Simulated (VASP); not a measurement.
# YSb (I4/mmm) in VASP: further runs

Runs on YSb. Level: PBEsol. Tasks: single point.

All numbers are computed with VASP 6.6.1; they aren't measurements. Logs are shortened: lines on timing, memory, paths and dates and some standing lists are left out, and cuts for length are marked.

## Step 1: The cell of the first run

Symmetry: I4/mmm, No. 139, tetragonal system. Conventional cell: a = 4.268 Å, b = 4.268 Å, c = 6.345 Å, α = 90.00°, β = 90.00°, γ = 90.00°. Y (site symmetry 4/mmm) has 6 Sb at 3.02 to 3.17 Å within 4.0 Å. Sb (site symmetry 4/mmm) has 6 Y at 3.02 to 3.17 Å within 4.0 Å.

## Step 2: Single point, PBEsol (strain -0.025 along x and y, +0.025 along z)

INCAR reads:

```
SYSTEM = YSb
ALGO = Normal
EDIFF = 1E-7
ENCUT = 520
GGA = PS
ISIF = 2
ISMEAR = 0
LASPH = .TRUE.
LCHARG = .FALSE.
LREAL = .FALSE.
LWAVE = .FALSE.
NBANDS = 15
NELM = 80
PREC = Accurate
SIGMA = 0.15
```

KPOINTS reads:

```
k-points
0
G
  14 14 14
  0 0 0
```

POSCAR reads:

```
YSb
1.0
    0.0000000000      3.0176250000      3.1723750000
    3.0176250000      0.0000000000      3.1723750000
    3.0176250000      3.0176250000      0.0000000000
Y Sb
1 1
Direct
    0.5000000000      0.5000000000      0.5000000000
    0.0000000000      0.0000000000      0.0000000000
```

Potentials or basis: VASP PAW PBE potentials, release 64 (Y_sv, Sb).

Command:

```console
cat potpaw_PBE.64/Y_sv/POTCAR potpaw_PBE.64/Sb/POTCAR > POTCAR
mpirun -np 1 vasp_std > vasp.out
```

OUTCAR:

```text
SYSTEM = YSb
   EDIFF = 1E-7
   ENCUT = 520
   GGA = PS
   ISIF = 2
   ISMEAR = 0
   LASPH = .TRUE.
   LREAL = .FALSE.
   NELM = 80
   PREC = Accurate

 ion  position               nearest neighbor table
   1  0.500  0.500  0.500-   2 3.02   2 3.02   2 3.02   2 3.02   2 3.17   2 3.17
   2  0.000  0.000  0.000-   1 3.02   1 3.02   1 3.02   1 3.02   1 3.17   1 3.17

  LATTYP: Found a body centered tetragonal cell.
 ALAT       =     4.2675662012
 C/A-ratio  =     1.4867373348

  Lattice vectors:

 A1 = (  -3.0176250000,   0.0000000000,   3.1723750000)
 A2 = (   3.0176250000,   0.0000000000,   3.1723750000)
 A3 = (   0.0000000000,   3.0176250000,  -3.1723750000)

Analysis of symmetry for initial positions (statically):
=====================================================================
 Subroutine PRICEL returns:
 Original cell was already a primitive cell.

 Routine SETGRP: Setting up the symmetry group for a
 body centered tetragonal supercell.

 Subroutine GETGRP returns: Found 16 space group operations
 (whereof 16 operations were pure point group operations)
 out of a pool of 16 trial point group operations.

The static configuration has the point symmetry D_4h.

Analysis of symmetry for dynamics (positions and initial velocities):
=====================================================================
 Subroutine PRICEL returns:
 Original cell was already a primitive cell.

 Routine SETGRP: Setting up the symmetry group for a
 body centered tetragonal supercell.

 Subroutine GETGRP returns: Found 16 space group operations
 (whereof 16 operations were pure point group operations)
 out of a pool of 16 trial point group operations.

The dynamic configuration has the point symmetry D_4h.

 Subroutine INISYM returns: Found 16 space group operations
 (whereof 16 operations are pure point group operations),
 and found     1 'primitive' translations

----------------------------------------------------------------------------------------

                                     Primitive cell

  volume of cell :      57.7757

  direct lattice vectors                    reciprocal lattice vectors
     0.000000000  3.017625000  3.172375000    -0.165693219  0.165693219  0.157610623
     3.017625000  0.000000000  3.172375000     0.165693219 -0.165693219  0.157610623
     3.017625000  3.017625000  0.000000000     0.165693219  0.165693219 -0.157610623

  length of vectors
     4.378358572  4.378358572  4.267566201     0.282399706  0.282399706  0.282399706

  position of ions in fractional coordinates (direct lattice)
     0.500000000  0.500000000  0.500000000
     0.000000000  0.000000000  0.000000000

  ion indices of the primitive-cell ions
   primitive index   ion index
                 1           1
                 2           2

----------------------------------------------------------------------------------------

 KPOINTS: k-points

Automatic generation of k-mesh.
 Grid dimensions read from file:
 generate k-points for:   14   14   14

 Generating k-lattice:

  Cartesian coordinates                     Fractional coordinates (reciprocal lattice)
    -0.011835230  0.011835230  0.011257902     0.071428571  0.000000000  0.000000000
     0.011835230 -0.011835230  0.011257902     0.000000000  0.071428571  0.000000000
     0.011835230  0.011835230 -0.011257902     0.000000000  0.000000000  0.071428571

  Length of vectors
     0.020171408  0.020171408  0.020171408

  Shift w.r.t. Gamma in fractional coordinates (k-lattice)
     0.000000000  0.000000000  0.000000000

 Subroutine IBZKPT returns following result:
 ===========================================

 Found    244 irreducible k-points:

 Following reciprocal coordinates:
            Coordinates               Weight
  0.000000  0.000000  0.000000      1.000000
  0.071429  0.000000  0.000000      8.000000
  0.142857  0.000000  0.000000      8.000000
  0.214286  0.000000  0.000000      8.000000
  0.285714  0.000000  0.000000      8.000000
  0.357143  0.000000  0.000000      8.000000
[... 16 lines left out ...]
  0.214286  0.142857  0.000000      8.000000
  0.285714  0.142857  0.000000      8.000000
 [... further k-points ...]
   k-points           NKPTS =    244   k-points in BZ     NKDIM =    244   number of bands    NBANDS=     15
   number of dos      NEDOS =    301   number of ions     NIONS =      2
   total plane-waves  NPLWV =  41472
   dimension x,y,z NGX =    36 NGY =   36 NGZ =   32
   dimension x,y,z NGXF=    72 NGYF=   72 NGZF=   64
   ions per type =               1   1
   NGX,Y,Z   is equivalent  to a cutoff of  13.67, 13.67, 12.47 a.u.
   NGXF,Y,Z  is equivalent  to a cutoff of  27.34, 27.34, 24.93 a.u.
 SYSTEM =  YSb
   PREC   = accura    normal or accurate (medium, high low for compatibility)
   ISTART =      0    job   : 0-new  1-cont  2-samecut
   ICHARG =      2    charge: 1-file 2-atom 10-const
   ISPIN  =      1    spin polarized calculation?
   LNONCOLLINEAR =      F non collinear calculations
   LSORBIT =      F    spin-orbit coupling
   LASPH  =      T    aspherical Exc in radial PAW
   ENCUT  =  520.0 eV  38.22 Ry    6.18 a.u.   8.14  8.14  7.93*2*pi/ulx,y,z
   NELM   =     80;   NELMIN=  2; NELMDL= -5     # of ELM steps
   EDIFF  = 0.1E-06   stopping-criterion for ELM
   LREAL  =      F    real-space projection
   EDIFFG = 0.1E-05   stopping-criterion for IOM
   NSW    =      0    number of steps for IOM
   IBRION =     -1    ionic relax: 0-MD 1-quasi-New 2-CG
   NFREE  =      0    steps in history (QN), initial steepest desc. (CG)
   ISIF   =      2    stress and relaxation
   ISYM   =      2    0-nonsym 1-usesym 2-fastsym
   POTIM  = 0.5000    time-step for ionic-motion
   TEBEG  =    0.0;   TEEND  =   0.0 temperature during run
   PSTRESS=    0.0 pullay stress
   NELECT =      16.0000    total number of electrons
   NUPDOWN=      -1.0000    fix difference up-down
   EMIN   =  10.00;   EMAX   =-10.00  energy-range for DOS
   EFERMI =   0.00;   METHOD = LEGACY
   ISMEAR =     0;   SIGMA  =   0.15  broadening in eV -4-tet -1-fermi 0-gaus
   EFERMI_NEDOS =   21; number of points for ismear=-14 and -15
   IALGO  =     38    algorithm
   IMIX   =      4    mixing-type and parameters
     AMIX     =   0.40;   BMIX     =  1.00
     AMIX_MAG =   1.60;   BMIX_MAG =  1.00
  volume/ion in A,a.u.               =      28.89       194.94
  Fermi-wavevector in a.u.,A,eV,Ry     =   1.067087  2.016502 15.492608  1.138675
  Thomas-Fermi vector in A             =   2.202692
   LORBIT       =      0    0 simple, 1 ext, 2 COOP (PROOUT), +10 PAW based schemes
   GGA     = PS    functional components
   LHFCALC =     F    Hartree Fock is set to
   AEXX    =    0.0000 exact exchange contribution
   IVDW    =     0    specifies the selected vdW correction
   LEPSILON=     F    determine dielectric tensor
   LRPA    =     F    only Hartree local field effects (RPA)
 non-spin polarized calculation
 Gauss-broadening in eV      SIGMA  =   0.15
  energy-cutoff  :      520.00
  volume of cell :       57.78
 maximum number of plane-waves:      1588
 NGX is ok and might be reduce to    36
   NGX = 17   NGY = 17   NGZ = 15

 number of electron      16.0000000 magnetization

 Free energy of the ion-electron system (eV)
  ---------------------------------------------------
  ext. energy  EPLUGINS =         0.00000000
  ---------------------------------------------------
  free energy    TOTEN  =       -13.74012075 eV

  energy without entropy =      -13.73654868  energy(sigma->0) =      -13.73833472

 E-fermi :   5.1967     XC(G=0):  -9.8977

 val. band max:        5.1878993797   @ k =  -0.0714   0.0000   0.0714
 cond. band min:       5.2432073260   @ k =   0.4286   0.3571   0.0000
 fundamental gap:      0.0553079463
 Fermi energy:         5.1967074688

 k-point     1 :       0.0000    0.0000    0.0000
  band No.  band energies     occupation
      1     -37.4883      2.00000
      2     -17.4957      2.00000
      3     -17.4760      2.00000
      4     -17.4760      2.00000
      5      -4.7646      2.00000
      6       5.9194      0.00000
      7       6.0317      0.00000
      8       6.0317      0.00000
      9       6.0496      0.00000
     10       6.3827      0.00000
     11       6.3827      0.00000
     12       6.7300      0.00000
     13       7.0423      0.00000
     14       9.3869      0.00000
     15      11.6990      0.00000

 k-point     2 :       0.0714    0.0000    0.0000
  band No.  band energies     occupation
      1     -37.4880      2.00000
      2     -17.4980      2.00000
      3     -17.4803      2.00000
      4     -17.4759      2.00000
      5      -4.7079      2.00000
      6       5.2720      0.47772
      7       5.4584      0.01360
      8       5.5812      0.00029
      9       6.3125      0.00000
     10       6.4927      0.00000
     11       6.6394      0.00000
     12       7.2316      0.00000
     13       7.5259      0.00000
     14       9.7561      0.00000
     15      11.8703      0.00000

 k-point     3 :       0.1429    0.0000    0.0000
  band No.  band energies     occupation
      1     -37.4872      2.00000
      2     -17.5083      2.00000
      3     -17.4879      2.00000
      4     -17.4757      2.00000
      5      -4.5421      2.00000
      6       4.2964      2.00000
      7       4.8488      1.99896
      8       4.9601      1.97428
      9       6.5182      0.00000
     10       6.6686      0.00000
     11       6.8135      0.00000
     12       8.0841      0.00000
     13       8.3920      0.00000
     14      10.5878      0.00000
     15      12.2939      0.00000
[... 343 lines left out ...]
 k-point    23 :       0.2143    0.1429    0.0000
  band No.  band energies     occupation
      1     -37.4862      2.00000
      2     -17.5240      2.00000
      3     -17.4862      2.00000
      4     -17.4842      2.00000
      5      -4.3630      2.00000
      6       3.3010      2.00000
      7       4.7371      1.99999
      8       4.9536      1.97812
      9       5.8558      0.00000
     10       7.2194      0.00000
     11       7.6819      0.00000
     12       8.0758      0.00000
     13       8.9021      0.00000
     14      11.7061      0.00000
     15      12.8086      0.00000

 k-point    24 :       0.2857    0.1429    0.0000
  band No.  band energies     occupation
      1     -37.4851      2.00000
      2     -17.5409      2.00000
      3     -17.4922      2.00000
      4     -17.4853      2.00000
      5      -4.1227      2.00000
      6       2.7485      2.00000
      7       4.1060      2.00000
      8       4.5280      2.00000
      9       6.1467      0.00000
     10       7.4560      0.00000
     11       7.7826      0.00000
     12       8.7759      0.00000
     13       9.7192      0.00000
     14      11.6742      0.00000
     15      12.6336      0.00000

 [... further k-points ...]
[... 5 lines left out ...]
  --------------------------------------------------------------------------------------
  -------------------------------------------------------------------------------------
  Total        0.7058481      0.7058481     -1.5867235      0.0000000      0.0000000     -0.0000000
  in kB       19.5738739     19.5738739    -44.0014306      0.0000000      0.0000000     -0.0000000
  external PRESSURE =      -1.6178943 kB  Pullay stress =       0.0000000 kB

 VOLUME and BASIS-vectors are now :
 -----------------------------------------------------------------------------
  energy-cutoff  :      520.00
  volume of cell :       57.78
      direct lattice vectors                 reciprocal lattice vectors
     0.000000000  3.017625000  3.172375000    -0.165693219  0.165693219  0.157610623
     3.017625000  0.000000000  3.172375000     0.165693219 -0.165693219  0.157610623
     3.017625000  3.017625000  0.000000000     0.165693219  0.165693219 -0.157610623

 POSITION                                       TOTAL-FORCE (eV/Angst)
 -----------------------------------------------------------------------------------
      3.01762      3.01762      3.17238         0.000000      0.000000      0.000000
      0.00000      0.00000      0.00000         0.000000      0.000000      0.000000
 -----------------------------------------------------------------------------------
    total drift:                                0.000000      0.000000      0.000000

  FREE ENERGIE OF THE ION-ELECTRON SYSTEM (eV)
  ---------------------------------------------------
  free  energy   TOTEN  =       -13.7401207484 eV

  energy  without entropy=      -13.7365486835  energy(sigma->0) =      -13.73833472
```

It took 2 min on 1 thread of Intel Xeon 6975P-C (Granite Rapids), shared host; peak memory 0.38 GiB.

What came out:

```yaml
Free_energy: -13.7401 eV
Pressure: -0.2 GPa
Band_gap_on_the_k_mesh: zero (band 8 reaches 6.03 eV, above the bottom of band 9 at 4.67 eV)
```

Stress tensor (GPa, compression positive):
```
 1.96  0.00  0.00
 0.00  1.96  0.00
 0.00  0.00 -4.40
```

Caveat: the cell differs from its parent crystal (strain -0.025 along x and y, +0.025 along z); the PAW data sets were made with another functional, which shifts forces and pressure a little; spin-orbit coupling is left out, which moves the levels of the heavy elements.

## Step 3: Single point, PBEsol (strain +0.000 along x and y, +0.025 along z)

INCAR reads:

```
SYSTEM = YSb
PREC = Accurate
ENCUT = 520
EDIFF = 1E-6
ISMEAR = 0
SIGMA = 0.15
LREAL = .False.
LASPH = .True.
NELM = 80
ALGO = Normal
ISIF = 2
LWAVE = .False.
LCHARG = .False.
GGA = PS
NBANDS = 15
```

KPOINTS reads:

```
Automatic mesh
0
Gamma
  14 14 14
  0 0 0
```

POSCAR reads:

```
YSb
1.0
    0.0000000000      3.0950000000      3.1723750000
    3.0950000000      0.0000000000      3.1723750000
    3.0950000000      3.0950000000      0.0000000000
Y Sb
1 1
Direct
    0.5000000000      0.5000000000      0.5000000000
    0.0000000000      0.0000000000      0.0000000000
```

Potentials or basis: VASP PAW PBE potentials, release 64 (Y_sv, Sb).

Command:

```console
cat potpaw_PBE.64/Y_sv/POTCAR potpaw_PBE.64/Sb/POTCAR > POTCAR
mpirun -np 1 vasp_std > vasp.out
```

Run time: 1.7 min. Hardware: 1 thread of Intel Xeon 6975P-C (Granite Rapids), shared host; peak memory 0.41 GiB.

It converged, with:

| Item | Value |
| --- | --- |
| Free energy | -13.7330 eV |
| Pressure | -3.3 GPa |
| Band gap on the k mesh | zero (band 8 reaches 5.52 eV, above the bottom of band 9 at 4.38 eV) |

Stress tensor (GPa, compression positive):
```
-2.48  0.00  0.00
 0.00 -2.48  0.00
 0.00  0.00 -5.05
```

Levels at points of the mesh, in eV from the Fermi level:
| k point | band 5 | band 6 | band 7 | band 8 | band 9 | band 10 | band 11 | band 12 |
| --- | --- | --- | --- | --- | --- | --- | --- | --- |
| (0.00, 0.00, 0.00) | -9.78 | 0.67 | 0.71 | 0.71 | 0.96 | 1.11 | 1.11 | 1.57 |
| (0.50, 0.00, 0.00) | -8.38 | -4.15 | -1.76 | -1.74 | 2.77 | 2.83 | 3.02 | 3.25 |
| (0.50, 0.50, 0.00) | -8.69 | -2.94 | -0.67 | -0.67 | -0.43 | 2.42 | 2.74 | 3.43 |
| (0.50, 0.00, 0.50) | -8.64 | -2.83 | -0.82 | -0.77 | -0.44 | 2.43 | 2.72 | 3.37 |

Caveat: the cell differs from its parent crystal (strain +0.000 along x and y, +0.025 along z); the PAW data sets were made with another functional, which shifts forces and pressure a little; spin-orbit coupling is left out, which moves the levels of the heavy elements.

## Step 4: Single point, PBEsol (strain +0.000 along x and y, +0.050 along z)

INCAR reads:

```
SYSTEM = YSb
PREC = Accurate
ENCUT = 520
EDIFF = 1E-6
ISMEAR = 0
SIGMA = 0.15
LREAL = .False.
LASPH = .True.
NELM = 100
ALGO = Normal
ISIF = 2
LWAVE = .False.
LCHARG = .True.
GGA = PS
LELF = .True.
LVHAR = .True.
NBANDS = 15
```

KPOINTS is that of step 3.

POSCAR reads:

```
YSb
1.0
    0.0000000000      3.0950000000      3.2497500000
    3.0950000000      0.0000000000      3.2497500000
    3.0950000000      3.0950000000      0.0000000000
Y Sb
1 1
Direct
    0.5000000000      0.5000000000      0.5000000000
    0.0000000000      0.0000000000      0.0000000000
```

Command:

```console
cat potpaw_PBE.64/Y_sv/POTCAR potpaw_PBE.64/Sb/POTCAR > POTCAR
mpirun -np 1 vasp_std > vasp.out
```

It took 1.7 min on 1 thread of Intel Xeon 6975P-C (Granite Rapids), shared host; peak memory 0.41 GiB.

It converged, with:

```
Free energy            : -13.6762 eV
Pressure               : -4.3 GPa
Band gap on the k mesh : zero (band 8 reaches 5.31 eV, above the bottom of band 9 at 4.25 eV)
```

Stress tensor (GPa, compression positive):
```
-2.85  0.00  0.00
 0.00 -2.85  0.00
 0.00  0.00 -7.13
```

Levels at points of the mesh, in eV from the Fermi level:
| k point | band 4 | band 5 | band 6 | band 7 | band 8 | band 9 | band 10 | band 11 | band 12 | band 13 |
| --- | --- | --- | --- | --- | --- | --- | --- | --- | --- | --- |
| (0.00, 0.00, 0.00) | -22.95 | -9.71 | 0.60 | 0.66 | 0.66 | 0.85 | 1.15 | 1.15 | 1.42 | 1.70 |
| (0.50, 0.00, 0.00) | -22.95 | -8.37 | -4.08 | -1.76 | -1.72 | 2.67 | 2.78 | 2.95 | 3.16 | 5.61 |
| (0.50, 0.50, 0.00) | -22.98 | -8.69 | -2.98 | -0.61 | -0.61 | -0.40 | 2.33 | 2.65 | 3.33 | 3.33 |
| (0.50, 0.00, 0.50) | -22.99 | -8.59 | -2.78 | -0.91 | -0.80 | -0.40 | 2.29 | 2.66 | 3.21 | 3.43 |

Caveat: the cell differs from its parent crystal (strain +0.000 along x and y, +0.050 along z); the PAW data sets were made with another functional, which shifts forces and pressure a little; spin-orbit coupling is left out, which moves the levels of the heavy elements.

## Step 5: Summary

```tsv
cell	gap on the mesh (eV)	pressure (GPa)
a = 4.378, b = 4.378, c = 4.268 Å, angles 60.8, 60.8, 58.3°, 2 atoms	none	-0.2
a = 4.432, b = 4.432, c = 4.377 Å, angles 60.4, 60.4, 59.2°, 2 atoms	none	-3.3
a = 4.488, b = 4.488, c = 4.377 Å, angles 60.8, 60.8, 58.4°, 2 atoms	none	-4.3
```

Alike in all rows: task single point; level PBEsol; potentials or basis VASP PAW PBE potentials, release 64 (Y_sv, Sb); no spin polarisation; k mesh 14 × 14 × 14; cutoff (eV) 520; smearing gaussian 0.15 eV.

Caveats: the PAW data sets were made with another functional, which shifts forces and pressure a little; spin-orbit coupling is left out, which moves the levels of the heavy elements.

Total energies depend on the potentials used, so only differences within one code and one set of settings carry meaning.
